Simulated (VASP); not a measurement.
# Rh, equation of state: which settings are enough?

Rh, Fm-3m (no. 225), 1 atom in the cell. VdW-DF2; PAW potentials Rh_pv (PBE set). VASP 6.6.1.

Wanted: equilibrium volume within 0.2 %; bulk modulus within 1 %.

What the run is for: equation of state; Accuracy asked: standard.

The series start from Plane-wave cutoff (eV): 320; Smearing width (eV): 0.1; k-point mesh: 16 × 16 × 16; Volumes: 5 from 0.92 to 1.08; Precision mode (PREC): Accurate; Electronic threshold (eV): 1e-6; Start of each volume: each volume from scratch. Each series keeps the choices made before it, and each single choice may use up half of a tolerance. Times cover all steps of a run.

## Plane-wave cutoff (eV)

| Plane-wave cutoff (eV) | Equilibrium volume (Å³/atom) | Bulk modulus (GPa) | Time (s) |
|---|---|---|---|
| 200 | no result | no result | 34 |
| 240 | 15.28 | 219.7 | 40 |
| 280 | 15.36 | 193.6 | 53 |
| 320 | 15.35 | 195.2 | 65 |
| 370 | 15.35 | 194.1 | 68 |
| 430 | 15.35 | 194.5 | 78 |
| 510 | 15.34 | 195.4 | 99 |
| 640 (reference) | 15.34 | 195.6 | 151 |

Chosen: 510, the loosest value from which every tighter one stays within half of the tolerance.

## Smearing width (eV)

| Smearing width (eV) | Equilibrium volume (Å³/atom) | Bulk modulus (GPa) | Time (s) |
|---|---|---|---|
| 0.4 | 15.34 | 196.8 | 95 |
| 0.3 | 15.35 | 195.4 | 94 |
| 0.2 | 15.34 | 195.3 | 94 |
| 0.15 | 15.34 | 195.5 | 92 |
| 0.1 | 15.34 | 195.4 | 99 |
| 0.05 (reference) | 15.34 | 195.4 | 92 |

Chosen: 0.3.

Width and k mesh depend on each other, and this series ran on another mesh than the final one.

Taking the looser value saves no time here.

## k-point mesh

| k-point mesh | Equilibrium volume (Å³/atom) | Bulk modulus (GPa) | Time (s) |
|---|---|---|---|
| 5 × 5 × 5 | 15.49 | 189.5 | 39 |
| 7 × 7 × 7 | 15.29 | 199.5 | 44 |
| 9 × 9 × 9 | 15.34 | 197 | 48 |
| 11 × 11 × 11 | 15.36 | 195.2 | 58 |
| 14 × 14 × 14 | 15.34 | 196.2 | 80 |
| 16 × 16 × 16 | 15.35 | 195.4 | 94 |
| 20 × 20 × 20 | 15.34 | 195.9 | 143 |
| 23 × 23 × 23 (reference) | 15.34 | 195.6 | 185 |

Chosen: 14 × 14 × 14.

## Volumes

| Volumes | Equilibrium volume (Å³/atom) | Bulk modulus (GPa) | Time (s) |
|---|---|---|---|
| 5 from 0.88 to 1.12 | 15.34 | 196 | 87 |
| 5 from 0.92 to 1.08 | 15.34 | 196.2 | 80 |
| 7 from 0.91 to 1.09 (reference) | 15.34 | 195.9 | 109 |

Chosen: 5 from 0.88 to 1.12.

Taking the looser value saves no time here.

## Precision mode (PREC)

| Precision mode (PREC) | Equilibrium volume (Å³/atom) | Bulk modulus (GPa) | Time (s) |
|---|---|---|---|
| SingleN | 15.35 | 198.8 | 33 |
| Normal | 15.34 | 196 | 44 |
| Accurate (reference) | 15.34 | 196 | 87 |

Chosen: Normal.

## Electronic threshold (eV)

| Electronic threshold (eV) | Equilibrium volume (Å³/atom) | Bulk modulus (GPa) | Time (s) |
|---|---|---|---|
| 0.001 | 15.34 | 196 | 35 |
| 0.0001 | 15.34 | 196 | 37 |
| 1e-5 | 15.34 | 196.1 | 43 |
| 1e-6 | 15.34 | 196 | 44 |
| 1e-7 (reference) | 15.34 | 196 | 56 |

Chosen: 0.001.

## Start of each volume

| Start of each volume | Equilibrium volume (Å³/atom) | Bulk modulus (GPa) | Time (s) |
|---|---|---|---|
| each volume from scratch | 15.34 | 196 | 35 |
| orbitals of the volume before (WAVECAR) | 15.34 | 195.8 | 29 |

Chosen: orbitals of the volume before (WAVECAR); it saves 6.1 s of 35, less than 30 %.

## All choices together

| Input | Equilibrium volume (Å³/atom) | Bulk modulus (GPa) | Time (s) |
|---|---|---|---|
| the program's defaults (naive) | 15.1 | 279.1 | 8.9 |
| chosen settings | 15.34 | 195.8 | 29 |
| reference settings throughout | 15.34 | 195.2 | 503 |

The tolerance is met.

## The input

INCAR:
```
GGA      = ML             # functional
LUSE_VDW = True         
AGGAC    = 0.0          
ZAB_VDW  = -1.8867      
ISMEAR   = 2              # smearing method
SIGMA    = 0.3            # smearing width, eV
LWAVE    = True           # write WAVECAR
LCHARG   = False          # write CHGCAR
ISIF     = 2              # what is computed and relaxed
NSW      = 0              # ionic steps
PREC     = Normal         # precision mode
LASPH    = True           # aspherical terms in the spheres
LREAL    = False          # projectors in reciprocal space
ALGO     = Normal         # electronic algorithm
EDIFF    = 0.001          # SCF threshold, eV
NELM     = 120            # most SCF steps
GGA_COMPAT= False        
ENCUT    = 510            # plane-wave cutoff, eV
```

KPOINTS:
```
Automatic mesh
0
Gamma
  14 14 14
  0 0 0
```

POSCAR.step1:
```
Rh
1.0
    0.0000000000      1.8186792351      1.8186792351
    1.8186792351      0.0000000000      1.8186792351
    1.8186792351      1.8186792351      0.0000000000
Rh
1
Direct
    0.0000000000      0.0000000000      0.0000000000
```

POSCAR.step2:
```
Rh
1.0
    0.0000000000      1.8591074964      1.8591074964
    1.8591074964      0.0000000000      1.8591074964
    1.8591074964      1.8591074964      0.0000000000
Rh
1
Direct
    0.0000000000      0.0000000000      0.0000000000
```

POSCAR.step3:
```
Rh
1.0
    0.0000000000      1.8978500000      1.8978500000
    1.8978500000      0.0000000000      1.8978500000
    1.8978500000      1.8978500000      0.0000000000
Rh
1
Direct
    0.0000000000      0.0000000000      0.0000000000
```

POSCAR.step4:
```
Rh
1.0
    0.0000000000      1.9350721950      1.9350721950
    1.9350721950      0.0000000000      1.9350721950
    1.9350721950      1.9350721950      0.0000000000
Rh
1
Direct
    0.0000000000      0.0000000000      0.0000000000
```

POSCAR.step5:
```
Rh
1.0
    0.0000000000      1.9709149862      1.9709149862
    1.9709149862      0.0000000000      1.9709149862
    1.9709149862      1.9709149862      0.0000000000
Rh
1
Direct
    0.0000000000      0.0000000000      0.0000000000
```

Commands (each step's output is kept before the next begins):
```
cat potpaw_PBE.64/Rh_pv/POTCAR > POTCAR
cp POSCAR.step1 POSCAR
mpirun -np 1 vasp_std > vasp.out
cp POSCAR.step2 POSCAR
mpirun -np 1 vasp_std > vasp.out
cp POSCAR.step3 POSCAR
mpirun -np 1 vasp_std > vasp.out
cp POSCAR.step4 POSCAR
mpirun -np 1 vasp_std > vasp.out
cp POSCAR.step5 POSCAR
mpirun -np 1 vasp_std > vasp.out
```

Limits: The minimum lies outside the volumes run, so volume and modulus are extrapolated and a better centred series is needed.

The chosen input took VASP 6.6.1 29 s on 1 core (AMD EPYC 7R13 (Zen 3)), a shared host.

## An input that fails: cutoff far too low, with further changes

It runs to its end, but against the unchanged starting input it is off by 15 % in the equilibrium volume, 843 % in the bulk modulus.

Changes against the starting input:
```
(all steps)
- PREC = Accurate
- NELM = 120
- ENCUT = 320
+ PREC = Low
+ NELM = 77
+ ENCUT = 150
```
